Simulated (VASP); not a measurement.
# LiNbO3 (Cc) in VASP: a series of runs, part 2 of 2

VASP 6.6.1. Earlier steps stand in the parts before.

## 3. Single point, LDA (atoms displaced along a vibrational mode)

Input file INCAR:

```
SYSTEM = LiNbO3
PREC = Accurate
ENCUT = 520
EDIFF = 1E-6
ISMEAR = 0
SIGMA = 0.05
LREAL = .False.
LASPH = .True.
NELM = 100
ALGO = Normal
ISIF = 2
LWAVE = .False.
LCHARG = .False.
NBANDS = 45
```

Input file KPOINTS:

```
Automatic mesh
0
Gamma
  6 6 6
  0 0 0
```

Input file POSCAR:

```
LiNbO3
1.0
    2.5620337041      1.4791908488      4.5184286557
   -2.5620337041      1.4791908488      4.5184286557
    0.0000000000     -2.9583816974      4.5184286558
Li Nb O
2 2 6
Direct
    0.2548510497      0.2548510497      0.2402979005
    0.7548510497      0.7548510497      0.7402979005
    0.0030593929     -0.0030020963     -0.0000572966
    0.4969979037      0.5030593929      0.4999427034
    0.1446860213      0.3938177061      0.7372413491
    0.7563793254      0.0975323330      0.3832158033
    0.3466640178      0.7563793254      0.1340841185
    0.8938177061      0.6446860213      0.2372413491
    0.2563793254      0.8466640178      0.6340841185
    0.5975323330      0.2563793254      0.8832158033
```

Potentials or basis: VASP PAW LDA potentials, release 64 (Li_sv, Nb_sv, O).

The run is started by

```sh
cat potpaw_LDA.64/Li_sv/POTCAR potpaw_LDA.64/Nb_sv/POTCAR potpaw_LDA.64/O/POTCAR > POTCAR
mpirun -np 1 vasp_std > vasp.out
```

OUTCAR:

```text
SYSTEM = LiNbO3
   PREC = Accurate
   ENCUT = 520
   EDIFF = 1E-6
   ISMEAR = 0
   LREAL = .False.
   LASPH = .True.
   NELM = 100
   ISIF = 2

 ion  position               nearest neighbor table
   1  0.255  0.255  0.240-  10 1.79   8 1.93   9 2.06
   2  0.755  0.755  0.740-   6 1.79   5 1.93   7 2.06
   3  0.003  0.997  1.000-   8 1.83   7 1.86   6 1.94   9 2.00  10 2.08   5 2.11
   4  0.497  0.503  0.500-   5 1.83   9 1.86  10 1.94   7 2.00   6 2.08   8 2.11
   5  0.145  0.394  0.737-   4 1.83   2 1.93   3 2.11
   6  0.756  0.098  0.383-   2 1.79   3 1.94   4 2.08
[... 1376 lines left out ...]
  external PRESSURE =      59.9087499 kB  Pullay stress =       0.0000000 kB

 VOLUME and BASIS-vectors are now :
 -----------------------------------------------------------------------------
  energy-cutoff  :      520.00
  volume of cell :      102.74
      direct lattice vectors                 reciprocal lattice vectors
     2.562033704  1.479190849  4.518428656     0.195157464  0.112674214  0.073771959
    -2.562033704  1.479190849  4.518428656    -0.195157464  0.112674214  0.073771959
     0.000000000 -2.958381697  4.518428656     0.000000000 -0.225348429  0.073771959

 POSITION                                       TOTAL-FORCE (eV/Angst)
 -----------------------------------------------------------------------------------
      0.00000      0.04305      3.38882        -0.081773     -0.384190      0.010996
      0.00000      0.04305     10.16646         0.081773     -0.384190      0.010996
     -2.54650     -1.47894      9.03686        -1.823795      0.491706      0.083545
     -0.01553      0.00025      6.77764         1.823795      0.491706      0.083545
     -0.63828     -1.38449      5.76436        -0.472084     -1.952608     -2.264338
      1.68799      0.12940      5.58987        -1.458655      0.883899      0.870605
     -1.04970      1.23494      5.58987         1.774396      0.961193      1.299192
      0.63828      1.57389      8.02358         0.472084     -1.952608     -2.264338
     -1.51233     -0.24425      7.84909        -1.774396      0.961193      1.299192
      0.87405     -1.34979      7.84909         1.458655      0.883899      0.870605
 -----------------------------------------------------------------------------------
    total drift:                               -0.000000      0.000990     -0.000099

  FREE ENERGIE OF THE ION-ELECTRON SYSTEM (eV)
  ---------------------------------------------------
  free  energy   TOTEN  =       -86.3964040099 eV

  energy  without entropy=      -86.3964040099  energy(sigma->0) =      -86.39640401
```

OSZICAR:

```text
N       E                     dE             d eps       ncg     rms          rms(c)
DAV:   1     0.767908471580E+03    0.76791E+03   -0.36324E+04  6120   0.160E+03
DAV:   2    -0.312848943025E+02   -0.79919E+03   -0.76891E+03  7981   0.580E+02
DAV:   3    -0.994751493335E+02   -0.68190E+02   -0.67737E+02 10256   0.157E+02
DAV:   4    -0.104212158704E+03   -0.47370E+01   -0.47189E+01 11120   0.312E+01
DAV:   5    -0.104538674818E+03   -0.32652E+00   -0.32639E+00  9027   0.734E+00    0.280E+01
DAV:   6    -0.865835123281E+02    0.17955E+02   -0.80035E+01  9208   0.550E+01    0.930E+00
DAV:   7    -0.864928885957E+02    0.90624E-01   -0.77209E+00 10920   0.160E+01    0.577E+00
DAV:   8    -0.863938041077E+02    0.99084E-01   -0.58472E-01  9456   0.512E+00    0.161E+00
DAV:   9    -0.863952865762E+02   -0.14825E-02   -0.69814E-02 10344   0.188E+00    0.810E-01
DAV:  10    -0.863961905492E+02   -0.90397E-03   -0.13248E-02  8920   0.798E-01    0.138E-01
DAV:  11    -0.863963931125E+02   -0.20256E-03   -0.11814E-03 10240   0.208E-01    0.554E-02
DAV:  12    -0.863964078091E+02   -0.14697E-04   -0.15401E-04  9224   0.819E-02    0.216E-02
DAV:  13    -0.863964035390E+02    0.42701E-05   -0.25142E-05  9904   0.400E-02    0.103E-02
DAV:  14    -0.863964040099E+02   -0.47094E-06   -0.72460E-06  8064   0.210E-02
   1 F= -.86396404E+02 E0= -.86396404E+02  d E =-.136499E-10
```

It took 12 min on 1 thread of Intel Xeon 8259CL, shared host; peak memory 0.37 GiB.

Results:

```yaml
Free_energy: -86.3964 eV
Largest_force: 3.027 eV/Å
Band_gap_on_the_k_mesh: 2.71 eV (least direct gap 2.84 eV)
```

Forces in eV/Å, atoms in the order of the input:
```
Li  -0.082 -0.384  0.011
Li   0.082 -0.384  0.011
Nb  -1.824  0.492  0.084
Nb   1.824  0.492  0.084
O   -0.472 -1.953 -2.264
O   -1.459  0.884  0.871
O    1.774  0.961  1.299
O    0.472 -1.953 -2.264
O   -1.774  0.961  1.299
O    1.459  0.884  0.871
```

Levels at points of the mesh, in eV from the valence-band top:
```csv
k point,band 31,band 32,band 33,band 34,band 35,band 36,band 37,band 38
"(0.00, 0.00, 0.00)",-0.28,-0.25,-0.22,-0.08,2.76,2.81,3.00,4.89
"(0.50, 0.00, 0.00)",-0.52,-0.44,-0.23,-0.09,3.93,4.16,4.39,4.52
"(0.00, 0.00, 0.50)",-0.44,-0.44,-0.17,-0.17,4.07,4.07,4.45,4.45
"(0.50, 0.50, 0.00)",-0.95,-0.40,-0.32,-0.27,2.71,3.71,4.18,4.53
"(0.50, 0.00, 0.50)",-0.76,-0.53,-0.32,-0.29,2.78,3.75,4.11,4.54
"(0.50, 0.50, 0.50)",-0.51,-0.51,-0.19,-0.19,4.20,4.20,4.55,4.55
```

Caveat: the cell differs from its parent crystal (atoms displaced along a vibrational mode); the cutoff is under 1.25 times the usual one of these potentials, so pressure, stress and relaxed cells hold a basis-set (Pulay) error; forces of over 1 eV/Å act on the atoms, so gaps and moduli don't describe the material at rest. A k mesh can miss the band edges.
